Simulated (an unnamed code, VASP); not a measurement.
# Co2Ge in two plane-wave programs, part 2 of 2

One calculation is typed for both programs; each brings its own data sets. How far apart do they land? The two relaxations start from unlike cells of this crystal (the structure described is the unnamed code's start), so only their ends are compared.

VASP 6.6.1 and the unnamed code.

So far: Starting point; the unnamed code: relaxation of cell and atoms, RPBE.

In doubt: warnings of the run leave room for a lower electronic state (step 2), so energies may not be the lowest and differences between runs may mislead.

### 3. VASP: relaxation of cell and atoms, RPBE

Level of this step: RPBE, spin-polarised from a ferromagnetic start; plane waves and PAW (Co, Ge_d) (VASP).

Its own start cell and the same functional, mesh and smearing now go to VASP, with its own data sets.

Lines of VASP's logs that name or quote its potential files are left out.

INCAR reads:

```
SYSTEM = Co2Ge
PREC = Accurate
ENCUT = 600
EDIFF = 1E-07
NELM = 200
ISMEAR = 0
SIGMA = 0.1
LREAL = .FALSE.
ALGO = Normal
GGA = RP
NBANDS = 43
ISPIN = 2
MAGMOM = -0.15 -0.23 -0.23 -0.15 0.01 0.01
LASPH = .TRUE.
LMAXMIX = 4
LORBIT = 11
LWAVE = .FALSE.
LCHARG = .FALSE.
ISIF = 3
IBRION = 2
NSW = 80
EDIFFG = -0.005
GGA_COMPAT = .FALSE.
NELMIN = 4
KPAR = 2
```

POSCAR reads:

```
Co2Ge
1.0
    4.0302917745      0.0000000000      0.0000000000
   -2.0151458872      3.4903345925      0.0000000000
    0.0000000000      0.0000000000      5.0502843455
Co Ge
4 2
Direct
    0.6666666175      0.3333332350      0.2500000000
    0.0000000000      0.0000000000      0.5000000000
    0.0000000000      0.0000000000      0.0000000000
    0.3333333825      0.6666667650      0.7500000000
    0.3333333825      0.6666667650      0.2500000000
    0.6666666175      0.3333332350      0.7500000000
```

KPOINTS reads:

```
Automatic mesh
0
Gamma
9 9 6
0 0 0
```

Potentials, in the order of the species: Co and Ge_d (PBE family, release 64).

Command:

```sh
$ mpirun -np 2 vasp_std
```

Numbers of over 12 decimals in the logs are rounded to 6 here.

Log:

```text
[banner, memory and clock lines left out]
running    2 mpi-ranks, on    1 nodes
 distrk:  each k-point on    1 cores,    2 groups
 distr:  one band on    1 cores,    1 groups

 POSCAR found type information on POSCAR CoGe
 POSCAR found :  2 types and       6 ions
|                                                                             |
|               ----> ADVICE to this user running VASP <----                  |
|                                                                             |
|     You enforced a specific xc type in the INCAR file but a different       |
|     [... a line on the potential file left out ...]
|     I HOPE YOU KNOW WHAT YOU ARE DOING!                                     |
|                                                                             |

 LDA part: xc-table for (Slater+PW92), standard interpolation
 POSCAR, INCAR and KPOINTS ok, starting setup
 FFT: planning ... GRIDC
 FFT: planning ... GRID_SOFT
 FFT: planning ... GRID
 WAVECAR not read
 entering main loop
       N       E                     dE             d eps       ncg     rms          rms(c)
DAV:   1     0.603618224103E+03    0.60362E+03   -0.29153E+04  9517   0.386E+03
DAV:   2     0.671444258323E+02   -0.53647E+03   -0.50441E+03  8256   0.732E+02
DAV:   3    -0.328259200514E+02   -0.99970E+02   -0.93072E+02  8278   0.225E+02
DAV:   4    -0.387672545450E+02   -0.59413E+01   -0.58789E+01  9310   0.642E+01
DAV:   5    -0.389101710860E+02   -0.14292E+00   -0.14282E+00 10314   0.954E+00    0.200E+01
DAV:   6    -0.436866936068E+02   -0.47765E+01   -0.50403E+01 10263   0.880E+01    0.317E+01
DAV:   7    -0.404813097974E+02    0.32054E+01   -0.29167E+01  9277   0.102E+02    0.262E+01
DAV:   8    -0.346849419827E+02    0.57964E+01   -0.92320E+00  9768   0.549E+01    0.487E+00
DAV:   9    -0.347708935587E+02   -0.85952E-01   -0.23187E+00  9265   0.166E+01    0.296E+00
DAV:  10    -0.347394570281E+02    0.31437E-01   -0.36277E-01  9478   0.875E+00    0.208E+00
DAV:  11    -0.347167512721E+02    0.22706E-01   -0.52050E-02 10366   0.434E+00    0.480E-01
DAV:  12    -0.347168332914E+02   -0.82019E-04   -0.83327E-03  8903   0.914E-01    0.248E-01
DAV:  13    -0.347167506660E+02    0.82625E-04   -0.14071E-03 13319   0.441E-01    0.115E-01
DAV:  14    -0.347168969561E+02   -0.14629E-03   -0.40772E-04  9043   0.179E-01    0.118E-01
[...]
DAV:  18    -0.347177212713E+02   -0.29458E-03   -0.12095E-03 10986   0.374E-01    0.435E-02
DAV:  19    -0.347178054193E+02   -0.84148E-04   -0.48838E-04 10708   0.175E-01    0.301E-02
DAV:  20    -0.347178342338E+02   -0.28814E-04   -0.12964E-04 10544   0.125E-01    0.208E-02
DAV:  21    -0.347178451163E+02   -0.10883E-04   -0.57940E-05  9225   0.530E-02    0.161E-02
DAV:  22    -0.347178481926E+02   -0.30763E-05   -0.35813E-05 11814   0.778E-02    0.107E-02
DAV:  23    -0.347178492070E+02   -0.10144E-05   -0.79926E-06  8939   0.298E-02    0.549E-03
DAV:  24    -0.347178496229E+02   -0.41596E-06   -0.18718E-06  8641   0.164E-02    0.299E-03
DAV:  25    -0.347178497227E+02   -0.99732E-07   -0.92350E-07  9318   0.104E-02
   1 F= -.34717850E+02 E0= -.34702528E+02  d E =-.347178E+02  mag=    -0.7894
 curvature:   0.00 expect dE= 0.000E+00 dE for cont linesearch  0.000E+00
 trial: gam= 0.00000 g(F)=  0.189E-41 g(S)=  0.204E-03 ort = 0.000E+00 (trialstep = 0.100E+01)
 search vector abs. value=  0.204E-03
 bond charge predicted
       N       E                     dE             d eps       ncg     rms          rms(c)
DAV:   1    -0.347216550481E+02   -0.38054E-02   -0.50144E-02  8900   0.288E+00    0.478E-01
DAV:   2    -0.347211276553E+02    0.52739E-03   -0.22307E-02  9065   0.189E+00    0.514E-01
DAV:   3    -0.347244342195E+02   -0.33066E-02   -0.17331E-02  9554   0.249E+00    0.107E+00
DAV:   4    -0.347180624077E+02    0.63718E-02   -0.83141E-03  9361   0.188E+00    0.121E-01
DAV:   5    -0.347178815413E+02    0.18087E-03   -0.10936E-03  9949   0.307E-01    0.589E-02
DAV:   6    -0.347178353274E+02    0.46214E-04   -0.84495E-05 10246   0.117E-01    0.252E-02
DAV:   7    -0.347178321235E+02    0.32040E-05   -0.12770E-05 10862   0.375E-02    0.123E-02
DAV:   8    -0.347178331431E+02   -0.10196E-05   -0.23939E-06  9228   0.176E-02    0.672E-03
DAV:   9    -0.347178336355E+02   -0.49238E-06   -0.89887E-07  8382   0.100E-02    0.483E-03
DAV:  10    -0.347178346720E+02   -0.10365E-05   -0.16184E-06 10482   0.157E-02    0.406E-03
DAV:  11    -0.347178350227E+02   -0.35074E-06   -0.89178E-07  9201   0.852E-03    0.339E-03
DAV:  12    -0.347178354599E+02   -0.43720E-06   -0.44851E-06 10307   0.280E-02    0.219E-03
DAV:  13    -0.347178355418E+02   -0.81849E-07   -0.17673E-06 10082   0.101E-02    0.156E-03
DAV:  14    -0.347178355372E+02    0.45511E-08   -0.31921E-07  5771   0.629E-03
   2 F= -.34717836E+02 E0= -.34702251E+02  d E =0.141855E-04  mag=    -0.8319
 trial-energy change:    0.000014  1 .order   -0.000007   -0.000204    0.000191
 step:   0.4388(harm=  0.5171)  dis= 0.00000  next Energy=   -34.717893 (dE=-0.431E-04)
 bond charge predicted
       N       E                     dE             d eps       ncg     rms          rms(c)
DAV:   1    -0.347190799553E+02   -0.12444E-02   -0.15786E-02  8880   0.161E+00    0.268E-01
DAV:   2    -0.347189126906E+02    0.16726E-03   -0.70079E-03  9045   0.106E+00    0.286E-01
DAV:   3    -0.347199349331E+02   -0.10222E-02   -0.53961E-03  9545   0.140E+00    0.595E-01
DAV:   4    -0.347179550257E+02    0.19799E-02   -0.26312E-03  9357   0.105E+00    0.676E-02
DAV:   5    -0.347179037845E+02    0.51241E-04   -0.34928E-04  9967   0.174E-01    0.333E-02
DAV:   6    -0.347178906006E+02    0.13184E-04   -0.26786E-05 10218   0.659E-02    0.148E-02
DAV:   7    -0.347178901410E+02    0.45959E-06   -0.40949E-06 10948   0.209E-02    0.753E-03
DAV:   8    -0.347178904703E+02   -0.32930E-06   -0.10041E-06  8451   0.121E-02    0.421E-03
DAV:   9    -0.347178905030E+02   -0.32702E-07   -0.43110E-07  6578   0.700E-03
   3 F= -.34717891E+02 E0= -.34702410E+02  d E =-.407803E-04  mag=    -0.8152
 curvature:  -0.25 expect dE=-0.974E-06 dE for cont linesearch -0.974E-06
 trial: gam=-0.11866 g(F)=  0.781E-41 g(S)=  0.387E-05 ort = 0.281E-04 (trialstep = 0.888E+00)
 search vector abs. value=  0.736E-07
 reached required accuracy - stopping structural energy minimisation
```

Hardware: 2 MPI ranks of Intel Xeon 6975P-C (Granite Rapids), shared host.

From OUTCAR (step 3):

```text
ion  position               nearest neighbor table
   1  0.667  0.333  0.250-   5 2.33   5 2.33   5 2.33   6 2.53   6 2.53   2 2.65   3 2.65   2 2.65
                             3 2.65   2 2.65   3 2.65
   2  0.000  0.000  0.500-   3 2.53   3 2.53   4 2.65   5 2.65   6 2.65   1 2.65   1 2.65   6 2.65
                             4 2.65   5 2.65   1 2.65   6 2.65   4 2.65   5 2.65
   3  0.000  0.000  0.000-   2 2.53   2 2.53   4 2.65   5 2.65   6 2.65   1 2.65   1 2.65   6 2.65
                             4 2.65   5 2.65   1 2.65   6 2.65   4 2.65   5 2.65
   4  0.333  0.667  0.750-   6 2.33   6 2.33   6 2.33   5 2.53   5 2.53   2 2.65   3 2.65   3 2.65
                             2 2.65   3 2.65   2 2.65
   5  0.333  0.667  0.250-   1 2.33   1 2.33   1 2.33   4 2.53   4 2.53   3 2.65   2 2.65   3 2.65
                             2 2.65   3 2.65   2 2.65
   6  0.667  0.333  0.750-   4 2.33   4 2.33   4 2.33   1 2.53   1 2.53   3 2.65   2 2.65   2 2.65
                             3 2.65   2 2.65   3 2.65

  LATTYP: Found a hexagonal cell.
 ALAT       =     4.0302917745
 C/A-ratio  =     1.2530815703

 Subroutine GETGRP returns: Found 24 space group operations
 (whereof 12 operations were pure point group operations)

The static configuration has the point symmetry D_3d.
 The point group associated with its full space group is D_6h.

 Found     48 irreducible k-points:

   k-points           NKPTS =     48   k-points in BZ     NKDIM =     48   number of bands    NBANDS=     43

   dimension x,y,z NGX =    32 NGY =   32 NGZ =   40
   dimension x,y,z NGXF=    64 NGYF=   64 NGZF=   80

   ENCUT  =  600.0 eV  44.10 Ry    6.64 a.u.   8.05  8.05 10.09*2*pi/ulx,y,z

   NELECT =      64.0000    total number of electrons

 k-points in reciprocal lattice and weights: Automatic mesh
   0.00000000  0.00000000  0.00000000       0.002
   0.11111111 -0.00000000  0.00000000       0.012
   0.22222222 -0.00000000  0.00000000       0.012
   0.33333333 -0.00000000  0.00000000       0.012
   0.44444444 -0.00000000  0.00000000       0.012
   0.11111111  0.11111111  0.00000000       0.012
   0.22222222  0.11111111  0.00000000       0.025
   0.33333333  0.11111111  0.00000000       0.025
   0.44444444  0.11111111  0.00000000       0.012
[...]
0.33333333  0.22222222  0.50000000       0.025
   0.33333333  0.33333333  0.50000000       0.004

 average (electrostatic) potential at core
       1 -78.1747       2 -78.1421       3 -78.1421       4 -78.1747       5 -69.1549
       6 -69.1549

 E-fermi :  10.1585

 spin component 1
 k-point     1 :       0.0000    0.0000    0.0000
  band No.  band energies     occupation
    ...
     26       9.8271      1.00000
     27       9.8271      1.00000
     28       9.8875      0.99994
     29       9.8875      0.99994
     30      10.0569      0.92462
     31      10.6347      0.00000
     32      10.6347      0.00000
     33      11.2215      0.00000
     34      12.9218      0.00000
     35      13.5910      0.00000
    ...

 k-point     2 :       0.1111   -0.0000    0.0000
  band No.  band energies     occupation
    ...
     26       9.7899      1.00000
     27       9.7937      1.00000
     28       9.8027      1.00000
     29       9.8252      1.00000
     30      10.0996      0.79739
     31      10.5724      0.00000
     32      10.6167      0.00000
     33      11.1640      0.00000
     34      12.1396      0.00000
     35      12.5081      0.00000
    ...

 k-point     3 :       0.2222   -0.0000    0.0000
  band No.  band energies     occupation
    ...
     26       9.5293      1.00000
     27       9.6808      1.00000
     28       9.7326      1.00000
     29       9.8008      1.00000
     30      10.0669      0.90223
     31      10.4248      0.00008
     32      10.5833      0.00000
     33      10.9509      0.00000
     34      11.0218      0.00000
     35      11.3724      0.00000
    ...

 k-point     4 :       0.3333   -0.0000    0.0000
  band No.  band energies     occupation
    ...
     26       9.2081      1.00000
     27       9.5236      1.00000
     28       9.6872      1.00000
     29       9.7450      1.00000
     30       9.8926      0.99991
     31      10.2088      0.23802
     32      10.3037      0.01999
     33      10.4751      0.00000
     34      10.5655      0.00000
     35      10.8201      0.00000
    ...

 k-point     5 :       0.4444   -0.0000    0.0000
  band No.  band energies     occupation
    ...
     28       9.6574      1.00000
     29       9.6972      1.00000
     30       9.8159      1.00000
     31       9.9316      0.99933
     32       9.9723      0.99576
     33      10.1845      0.35656
     34      10.5637      0.00000
     35      10.6399      0.00000
     36      11.7998      0.00000
     37      12.7831      0.00000
    ...

 k-point     6 :       0.1111    0.1111    0.0000
  band No.  band energies     occupation
    ...
     26       9.6370      1.00000
     27       9.6984      1.00000
     28       9.7687      1.00000
     29       9.8006      1.00000
     30      10.0895      0.83522
     31      10.4625      0.00001
     32      10.5877      0.00000
     33      11.0792      0.00000
     34      11.3970      0.00000
     35      11.4099      0.00000
    ...

  Total        0.0134863      0.0134863      0.0108324      0.0000000      0.0000000      0.0000000
  in kB        0.3038516      0.3038516      0.2440594      0.0000000      0.0000000      0.0000000
  external PRESSURE =       0.2839209 kB  Pullay stress =       0.0000000 kB

  energy-cutoff  :      600.00
  volume of cell :       71.11
      direct lattice vectors                 reciprocal lattice vectors
     4.031678438  0.000000000  0.000000000     0.248035654  0.143203471  0.000000000
    -2.015839219  3.491535478  0.000000000    -0.000000000  0.286406942  0.000000000
     0.000000000  0.000000000  5.051708315     0.000000000 -0.000000000  0.197952838

 POSITION                                       TOTAL-FORCE (eV/Angst)
 -----------------------------------------------------------------------------------
      2.01584      1.16384      1.26293        -0.000000      0.000000      0.000000
      0.00000      0.00000      2.52585        -0.000000      0.000000      0.000000
      0.00000      0.00000      5.05171        -0.000000      0.000000      0.000000
      0.00000      2.32769      3.78878        -0.000000     -0.000000     -0.000000
      0.00000      2.32769      1.26293        -0.000000      0.000000      0.000000
      2.01584      1.16384      3.78878         0.000000     -0.000000      0.000000
 -----------------------------------------------------------------------------------
    total drift:                               -0.000000      0.000003      0.000000

  FREE ENERGIE OF THE ION-ELECTRON SYSTEM (eV)
  ---------------------------------------------------
  free  energy   TOTEN  =       -34.7178905030 eV

  energy  without entropy=      -34.6869293283  energy(sigma->0) =      -34.70240992

 reached required accuracy - stopping structural energy minimisation

 total charge
# of ion       s       p       d       tot
------------------------------------------
    1        0.431   0.494   7.503   8.428
    2        0.376   0.446   7.382   8.205
    3        0.376   0.446   7.382   8.205
    4        0.431   0.494   7.503   8.428
    5        1.090   1.267  10.128  12.485
    6        1.090   1.267  10.128  12.485
--------------------------------------------------
tot          3.795   4.414  50.027  58.235

 magnetization (x)
# of ion       s       p       d       tot
------------------------------------------
    1        0.002   0.003  -0.165  -0.159
    2        0.000   0.003  -0.280  -0.277
    3        0.000   0.003  -0.280  -0.277
    4        0.002   0.003  -0.165  -0.159
    5        0.002   0.010   0.003   0.015
    6        0.002   0.010   0.003   0.015
--------------------------------------------------
tot          0.009   0.032  -0.884  -0.844

[... 6 further parts left out ...]
```

The run keeps the 24 symmetry operations of its start, so it cannot find a distortion of lower symmetry.

### 4. Differences

Known differences besides the potentials themselves: VASP starts from the moments at which the unnamed code ended; the data sets hold 96 valence electrons in the unnamed code (on its default PAW (the set named soft_2) files) and 64 in VASP; the cutoff is 420 eV in the unnamed code and 600 eV in VASP; the unnamed code makes its cores anew for this functional, VASP keeps those of its PBE data sets; the unnamed code adds a Pulay correction to the stress that steers its cell, VASP none; site moments are counted in spheres of each program's own size. Total energies have different zeros and are not compared.

The two programs side by side:

| quantity | unnamed code | VASP | difference |
| --- | --- | --- | --- |
| volume (Å³) | 71.06 | 71.11 | -0.07 % |
| edge a after relaxation, in the typed setting (Å) | 4.030 | 4.032 | -0.04 % |
| edge c after relaxation, in the typed setting (Å) | 5.052 | 5.052 | +0.01 % |
| total moment (μB) | -0.70 | -0.82 | +0.11 |
| moment on Co2 (μB) | -0.23 | -0.28 | +0.04 |
| moment on Co3 (μB) | -0.23 | -0.28 | +0.04 |
| moment on Co1 (μB) | -0.15 | -0.16 | +0.01 |
| moment on Co4 (μB) | -0.15 | -0.16 | +0.01 |

### 5. Results

| Quantity | Value |
| --- | --- |
| difference in volume (relaxation of cell and atoms, RPBE) | -0.067 % |

**Reading.** The difference in volume is -0.067 % (relaxation of cell and atoms, RPBE), within the 1.2 % picked in this series as the mark of a large difference, as far as the stopping tolerances let one tell. The data sets hold unlike numbers of valence electrons (96 in the unnamed code and 64 in VASP), so part of the differences may come from the potentials. 1 further pair of this series is not shown here. Such differences can come from data sets, numerical settings and the points named under the comparisons, not from the functional's error against experiment.

[Lines on the potential files, build, host, timing and source positions are cut from VASP's logs without a mark.]

[Logs are printed without paths, hosts, clocks, repeated set-up lines and the standing remarks that a program may print on its own settings, such as how far it seeks lower states.]

[Hosts, paths, dates, database ids (printed as entryN), source tags and the programs' standing remarks are cut or masked in the printed files.]

[VASP runs that did not converge can be left out without a line of their own.]
